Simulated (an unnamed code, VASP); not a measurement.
# Ta3N5 in two plane-wave programs

One calculation is typed for both programs; each brings its own data sets. How far apart do they land? The cell is taken from a series of runs on this material, whose earlier steps may have relaxed, scaled, displaced or heated it; both programs get it as it stands.

Program: the unnamed code. Level of theory: plane waves, with VASP 6.6.1 beside it; PBE. Results are calculated unless marked as measured.

### 1. Starting point

It takes space group Cmcm (No. 63, orthorhombic). Conventional cell: a = 3.886 Å, b = 10.212 Å, c = 10.262 Å, α = 90.00°, β = 90.00°, γ = 90.00°. Ta has 6 N at 2.04 to 2.14 Å nearest. Nearest to Ta lie 6 N at 1.96 to 2.24 Å. N has 4 Ta at 2.06 to 2.22 Å nearest. N has 3 Ta at 1.96 to 2.04 Å nearest. Nearest to N lie 4 Ta at 2.03 to 2.24 Å. Farther neighbours and most contacts between anions are not listed.

Coordinates:

```cif
data_structure
_symmetry_space_group_name_H-M 'P 1'
_symmetry_Int_Tables_number 1
_cell_length_a 5.4631
_cell_length_b 5.4631
_cell_length_c 10.2624
_cell_angle_alpha 90.000
_cell_angle_beta 90.000
_cell_angle_gamma 138.330
_cell_volume 203.63
loop_
_atom_site_label
_atom_site_type_symbol
_atom_site_fract_x
_atom_site_fract_y
_atom_site_fract_z
_atom_site_occupancy
Ta1 Ta 0.80290 0.19710 0.25000 1
Ta2 Ta 0.19710 0.80290 0.75000 1
Ta3 Ta 0.86545 0.13455 0.55906 1
Ta4 Ta 0.13455 0.86545 0.05906 1
Ta5 Ta 0.13455 0.86545 0.44094 1
Ta6 Ta 0.86545 0.13455 0.94094 1
N7 N 0.23678 0.76322 0.25000 1
N8 N 0.76322 0.23678 0.75000 1
N9 N 0.95299 0.04701 0.11949 1
N10 N 0.04701 0.95299 0.61949 1
N11 N 0.04701 0.95299 0.88051 1
N12 N 0.95299 0.04701 0.38051 1
N13 N 0.69138 0.30862 0.07378 1
N14 N 0.30862 0.69138 0.57378 1
N15 N 0.30862 0.69138 0.92622 1
N16 N 0.69138 0.30862 0.42622 1
```

### 2. VASP: dielectric response, PBE

The response to a field tests empty states and converges slowly with the mesh.

Lines of VASP's logs that name or quote its potential files are left out.

INCAR reads:

```
SYSTEM = Ta3N5
PREC = Accurate
ENCUT = 520
EDIFF = 1E-08
NELM = 120
ISMEAR = 0
SIGMA = 0.01
LREAL = .FALSE.
ALGO = Normal
GGA = PE
NBANDS = 74
LASPH = .TRUE.
LORBIT = 11
LWAVE = .FALSE.
LCHARG = .FALSE.
ISIF = 2
LEPSILON = .TRUE.
GGA_COMPAT = .FALSE.
EFERMI = MIDGAP
KPAR = 4
```

POSCAR reads:

```
Ta3N5
1.0
    1.9431000000     -5.1059000000      0.0000000000
    1.9431000000      5.1059000000      0.0000000000
    0.0000000000      0.0000000000     10.2624000000
Ta N
6 10
Direct
    0.8029000000      0.1971000000      0.2500000000
    0.1971000000      0.8029000000      0.7500000000
    0.8654500000      0.1345500000      0.5590600000
    0.1345500000      0.8654500000      0.0590600000
    0.1345500000      0.8654500000      0.4409400000
    0.8654500000      0.1345500000      0.9409400000
    0.2367800000      0.7632200000      0.2500000000
    0.7632200000      0.2367800000      0.7500000000
    0.9529900000      0.0470100000      0.1194900000
    0.0470100000      0.9529900000      0.6194900000
    0.0470100000      0.9529900000      0.8805100000
    0.9529900000      0.0470100000      0.3805100000
    0.6913800000      0.3086200000      0.0737800000
    0.3086200000      0.6913800000      0.5737800000
    0.3086200000      0.6913800000      0.9262200000
    0.6913800000      0.3086200000      0.4262200000
```

KPOINTS reads:

```
Automatic mesh
0
Gamma
6 6 2
0 0 0
```

Potentials, in the order of the species: Ta_pv and N (PBE family, release 64).

Started as:

```
> mpirun -np 4 vasp_std
```

Numbers of over 12 decimals in the logs are rounded to 6 here.

The program printed:

```text
[banner, memory and clock lines left out]
running    4 mpi-ranks, on    1 nodes
 distrk:  each k-point on    1 cores,    4 groups
 distr:  one band on    1 cores,    1 groups

 POSCAR found type information on POSCAR TaN
 POSCAR found :  2 types and      16 ions
 LDA part: xc-table for (Slater+PW92), standard interpolation
 POSCAR, INCAR and KPOINTS ok, starting setup
 FFT: planning ... GRIDC
 FFT: planning ... GRID_SOFT
 FFT: planning ... GRID
 WAVECAR not read
 entering main loop
       N       E                     dE             d eps       ncg     rms          rms(c)
DAV:   1     0.112227505463E+04    0.11223E+04   -0.63245E+04  3848   0.159E+03
DAV:   2    -0.113052745312E+03   -0.12353E+04   -0.11843E+04  4504   0.466E+02
DAV:   3    -0.207239530353E+03   -0.94187E+02   -0.93195E+02  4452   0.124E+02
DAV:   4    -0.209634879414E+03   -0.23953E+01   -0.23813E+01  4752   0.203E+01
DAV:   5    -0.209697856024E+03   -0.62977E-01   -0.62862E-01  4616   0.300E+00    0.744E+01
DAV:   6    -0.171740770085E+03    0.37957E+02   -0.22453E+02  4744   0.517E+01    0.270E+01
DAV:   7    -0.171181751443E+03    0.55902E+00   -0.11872E+01  4590   0.128E+01    0.166E+01
DAV:   8    -0.171008687067E+03    0.17306E+00   -0.80483E-01  4576   0.461E+00    0.179E+00
DAV:   9    -0.170998347084E+03    0.10340E-01   -0.97610E-02  5016   0.134E+00    0.579E-01
DAV:  10    -0.171000353166E+03   -0.20061E-02   -0.12978E-02  4440   0.503E-01    0.295E-01
DAV:  11    -0.171001126254E+03   -0.77309E-03   -0.25434E-03  4472   0.213E-01    0.105E-01
DAV:  12    -0.171001365715E+03   -0.23946E-03   -0.40540E-04  4656   0.917E-02    0.322E-02
DAV:  13    -0.171001384230E+03   -0.18515E-04   -0.73300E-05  4760   0.388E-02    0.219E-02
DAV:  14    -0.171001399977E+03   -0.15747E-04   -0.31422E-05  4464   0.203E-02    0.662E-03
DAV:  15    -0.171001401647E+03   -0.16704E-05   -0.23615E-06  4648   0.782E-03    0.242E-03
DAV:  16    -0.171001401932E+03   -0.28471E-06   -0.10133E-06  4288   0.332E-03    0.879E-04
DAV:  17    -0.171001402030E+03   -0.98013E-07   -0.12738E-07  4360   0.126E-03    0.614E-04
DAV:  18    -0.171001402107E+03   -0.77305E-07   -0.49095E-08  3640   0.751E-04    0.182E-04
DAV:  19    -0.171001402113E+03   -0.55970E-08   -0.41968E-09  2584   0.246E-04
   1 F= -.17100140E+03 E0= -.17100140E+03  d E =0.000000E+00
 Linear response reoptimize wavefunctions to high precision
DAV:   1    -0.171001402117E+03   -0.40491E-08   -0.13744E-09  2384   0.141E-04
DAV:   2    -0.171001402117E+03    0.83674E-10   -0.36354E-10  2288   0.630E-05
 Linear response G [H, r] |phi>, progress :
  Direction:   1
       N       E                     dE             d eps       ncg     rms
RMM:   1    -0.498730501959E+03   -0.49873E+03    0.18538E+03  4962   0.290E+02
RMM:   2    -0.524732159786E+03   -0.26002E+02   -0.24001E+02  6779   0.462E+01
RMM:   3    -0.526826915121E+03   -0.20948E+01   -0.23915E+01  7446   0.101E+01
RMM:   4    -0.526978248347E+03   -0.15133E+00   -0.20623E+00  8514   0.289E+00
RMM:   5    -0.526973729685E+03    0.45187E-02   -0.15618E-01  8208   0.742E-01
RMM:   6    -0.526974642216E+03   -0.91253E-03   -0.16405E-02  8753   0.221E-01
RMM:   7    -0.526974679510E+03   -0.37293E-04   -0.29780E-03  8860   0.830E-02
RMM:   8    -0.526974667662E+03    0.11847E-04   -0.28008E-03  9075   0.463E-02
RMM:   9    -0.526974741760E+03   -0.74098E-04    0.15495E-03  9110   0.380E-02
RMM:  10    -0.526974760410E+03   -0.18650E-04   -0.20920E-03  9225   0.358E-02
RMM:  11    -0.526974785768E+03   -0.25358E-04   -0.24619E-03  9348   0.352E-02
RMM:  12    -0.526974784926E+03    0.84200E-06   -0.26288E-03  9442   0.349E-02
 Linear response G [H, r] |phi>, progress :
  Direction:   2
       N       E                     dE             d eps       ncg     rms
RMM:   1    -0.506762926117E+03   -0.50676E+03    0.19687E+03  4980   0.297E+02
RMM:   2    -0.526161491528E+03   -0.19399E+02   -0.28576E+02  6857   0.476E+01
RMM:   3    -0.528502781386E+03   -0.23413E+01   -0.32063E+01  7828   0.119E+01
RMM:   4    -0.528563732559E+03   -0.60951E-01   -0.24386E+00  8763   0.326E+00
RMM:   5    -0.528557799215E+03    0.59333E-02   -0.22020E-01  8303   0.856E-01
RMM:   6    -0.528558241469E+03   -0.44225E-03   -0.18892E-02  8920   0.240E-01
RMM:   7    -0.528558279499E+03   -0.38030E-04   -0.31731E-03  8821   0.830E-02
RMM:   8    -0.528558278849E+03    0.64964E-06   -0.78526E-04  9088   0.393E-02
RMM:   9    -0.528558279149E+03   -0.30052E-06   -0.11482E-03  9009   0.295E-02
RMM:  10    -0.528558251286E+03    0.27863E-04    0.25834E-04  9185   0.267E-02
RMM:  11    -0.528558300226E+03   -0.48939E-04   -0.56403E-04  9192   0.260E-02
RMM:  12    -0.528558269364E+03    0.30861E-04   -0.10376E-03  9356   0.257E-02
RMM:  13    -0.528558293033E+03   -0.23668E-04   -0.44788E-04  9395   0.257E-02
 Linear response G [H, r] |phi>, progress :
  Direction:   3
       N       E                     dE             d eps       ncg     rms
[...]
RMM:   7    -0.526952672425E+03   -0.66535E-04   -0.10848E-03  8904   0.780E-02
RMM:   8    -0.526952713215E+03   -0.40789E-04    0.27844E-03  9152   0.368E-02
RMM:   9    -0.526952722714E+03   -0.94992E-05    0.37100E-04  9075   0.270E-02
RMM:  10    -0.526952838387E+03   -0.11567E-03   -0.20154E-03  9288   0.243E-02
RMM:  11    -0.526952962984E+03   -0.12460E-03   -0.50120E-03  9272   0.235E-02
[...]
RMM:   3    -0.570041661640E+01   -0.11492E-01   -0.36228E-02  6455   0.329E-01
RMM:   4    -0.570175726774E+01   -0.13407E-02   -0.45609E-03  7592   0.863E-02
RMM:   5    -0.570178210941E+01   -0.24842E-04   -0.10476E-04  7186   0.149E-02
RMM:   6    -0.570178327915E+01   -0.11697E-05   -0.12023E-05  7923   0.475E-03
RMM:   7    -0.570178332667E+01   -0.47525E-07   -0.10012E-05  8051   0.217E-03
RMM:   8    -0.570178331289E+01    0.13786E-07   -0.47354E-06  8344   0.175E-03
RMM:   9    -0.570178336081E+01   -0.47925E-07   -0.67656E-06  8171   0.166E-03
RMM:  10    -0.570178332492E+01    0.35895E-07   -0.64588E-06  8108   0.165E-03
RMM:  11    -0.570178334913E+01   -0.24217E-07   -0.77147E-06  8154   0.165E-03
 change of polarisation eV/A/(eV/A) component  3 :     0.000     0.000    11.404
 dielectric tensor                  component  3 :     0.000     0.000    11.134
 Linear response to external field, progress :
  Direction:   1
       N       E                     dE             d eps       ncg     rms          rms(c)
RMM:   1    -0.577601867358E+01   -0.57760E+01   -0.35390E+01  7648   0.735E+00
RMM:   2    -0.615093956301E+01   -0.37492E+00   -0.22533E-01  6581   0.137E+00    0.304E+00
RMM:   3    -0.607394491991E+01    0.76995E-01   -0.14192E-01  6306   0.121E+00    0.173E+00
RMM:   4    -0.622285895269E+01   -0.14891E+00   -0.15727E-01  6755   0.132E+00    0.356E-01
RMM:   5    -0.626813925045E+01   -0.45280E-01   -0.93188E-03  6745   0.288E-01    0.133E-01
RMM:   6    -0.627179409093E+01   -0.36548E-02   -0.93012E-04  6744   0.808E-02    0.680E-02
RMM:   7    -0.627448357541E+01   -0.26895E-02   -0.14619E-04  7258   0.309E-02    0.769E-03
RMM:   8    -0.627426296858E+01    0.22061E-03   -0.24819E-05  7087   0.112E-02    0.747E-03
RMM:   9    -0.627440273643E+01   -0.13977E-03   -0.32995E-05  7505   0.479E-03    0.103E-03
RMM:  10    -0.627436200372E+01    0.40733E-04   -0.23736E-05  8096   0.325E-03    0.153E-03
RMM:  11    -0.627434113845E+01    0.20865E-04   -0.15593E-05  7897   0.285E-03    0.120E-04
RMM:  12    -0.627433780962E+01    0.33288E-05   -0.20054E-05  8458   0.273E-03    0.599E-05
RMM:  13    -0.627433641639E+01    0.13932E-05   -0.19113E-05  8389   0.270E-03    0.183E-04
RMM:  14    -0.627433640258E+01    0.13803E-07   -0.18318E-05  8237   0.269E-03    0.229E-05
RMM:  15    -0.627433629934E+01    0.10324E-06   -0.19625E-05  8222   0.268E-03    0.191E-05
RMM:  16    -0.627433611966E+01    0.17969E-06   -0.20707E-05  8292   0.268E-03    0.693E-06
 change of polarisation eV/A/(eV/A) component  1 :    12.016     0.474     0.000
 dielectric tensor                  component  1 :    11.678     0.421     0.000
 Linear response to external field, progress :
  Direction:   2
       N       E                     dE             d eps       ncg     rms          rms(c)
RMM:   1    -0.522747972718E+01   -0.52275E+01   -0.29321E+01  7567   0.755E+00
RMM:   2    -0.572619891542E+01   -0.49872E+00   -0.30346E-01  6632   0.143E+00    0.339E+00
RMM:   3    -0.556530426005E+01    0.16089E+00   -0.63628E-01  7070   0.212E+00    0.193E+00
RMM:   4    -0.561140897531E+01   -0.46105E-01   -0.96667E-02  7044   0.106E+00    0.968E-01
RMM:   5    -0.572950464274E+01   -0.11810E+00   -0.42520E-02  6826   0.649E-01    0.291E-01
RMM:   6    -0.575654121916E+01   -0.27037E-01   -0.45569E-03  6954   0.176E-01    0.171E-01
RMM:   7    -0.576771920050E+01   -0.11178E-01   -0.73539E-04  6634   0.947E-02    0.448E-02
RMM:   8    -0.576888664333E+01   -0.11674E-02    0.63594E-05  6812   0.291E-02    0.287E-02
RMM:   9    -0.576972093660E+01   -0.83429E-03    0.13518E-04  7421   0.172E-02    0.685E-03
RMM:  10    -0.576955559396E+01    0.16534E-03    0.77027E-05  7271   0.699E-03    0.368E-03
RMM:  11    -0.576968117327E+01   -0.12558E-03    0.95117E-05  7768   0.325E-03    0.107E-03
RMM:  12    -0.576957218910E+01    0.10898E-03    0.12408E-04  7749   0.223E-03    0.114E-03
RMM:  13    -0.576957969125E+01   -0.75021E-05    0.12556E-04  8355   0.192E-03    0.144E-04
RMM:  14    -0.576957038431E+01    0.93069E-05    0.11733E-04  8518   0.183E-03    0.152E-04
RMM:  15    -0.576956878220E+01    0.16021E-05    0.11579E-04  8520   0.180E-03    0.994E-05
RMM:  16    -0.576956882030E+01   -0.38106E-07    0.12379E-04  8382   0.179E-03    0.110E-05
RMM:  17    -0.576956922712E+01   -0.40682E-06    0.11279E-04  8420   0.179E-03    0.147E-05
RMM:  18    -0.576956930949E+01   -0.82373E-07    0.11128E-04  8455   0.179E-03    0.716E-06
 change of polarisation eV/A/(eV/A) component  2 :     0.472    10.964     0.000
 dielectric tensor                  component  2 :     0.420    10.743     0.000
 Linear response to external field, progress :
  Direction:   3
       N       E                     dE             d eps       ncg     rms          rms(c)
RMM:   1    -0.509439819205E+01   -0.50944E+01   -0.28303E+01  7540   0.750E+00
RMM:   2    -0.568892488919E+01   -0.59453E+00   -0.27578E-01  6484   0.145E+00    0.339E+00
RMM:   3    -0.555320124205E+01    0.13572E+00   -0.10117E+00  7144   0.233E+00    0.192E+00
RMM:   4    -0.558477860739E+01   -0.31577E-01   -0.86221E-02  7279   0.927E-01    0.105E+00
RMM:   5    -0.571720262511E+01   -0.13242E+00   -0.44922E-02  6793   0.701E-01    0.255E-01
RMM:   6    -0.573555428763E+01   -0.18352E-01   -0.50727E-03  6689   0.209E-01    0.108E-01
RMM:   7    -0.574511685089E+01   -0.95626E-02   -0.87240E-04  6563   0.864E-02    0.495E-02
RMM:   8    -0.574514910894E+01   -0.32258E-04   -0.51115E-04  7159   0.492E-02    0.273E-02
RMM:   9    -0.574645002934E+01   -0.13009E-02   -0.24722E-05  7225   0.193E-02    0.703E-03
RMM:  10    -0.574598868448E+01    0.46134E-03    0.22045E-05  7144   0.658E-03    0.324E-03
RMM:  11    -0.574606531883E+01   -0.76634E-04    0.12494E-05  7689   0.292E-03    0.119E-03
RMM:  12    -0.574607744092E+01   -0.12122E-04   -0.12455E-06  7935   0.204E-03    0.723E-04
RMM:  13    -0.574606977311E+01    0.76678E-05   -0.29860E-06  8213   0.186E-03    0.284E-04
RMM:  14    -0.574606563498E+01    0.41381E-05    0.13523E-05  8451   0.167E-03    0.944E-05
RMM:  15    -0.574606624853E+01   -0.61356E-06    0.11924E-05  8348   0.161E-03    0.398E-05
RMM:  16    -0.574606598007E+01    0.26847E-06    0.75027E-06  8356   0.161E-03    0.131E-05
RMM:  17    -0.574606741859E+01   -0.14385E-05   -0.28793E-06  8315   0.161E-03    0.352E-06
 change of polarisation eV/A/(eV/A) component  3 :     0.000     0.000    10.967
 dielectric tensor                  component  3 :     0.000     0.000    10.746
 Born effective charges drift removed
```

[end of part 1 of 3]

[Lines on the potential files, build, host, timing and source positions are cut from VASP's logs without a mark.]

[Logs are printed without paths, hosts, clocks, repeated set-up lines and the standing remarks that a program may print on its own settings, such as how far it seeks lower states.]

[Hosts, paths, dates, database ids (printed as entryN), source tags and the programs' standing remarks are cut or masked in the printed files.]

[VASP runs that did not converge can be left out without a line of their own.]
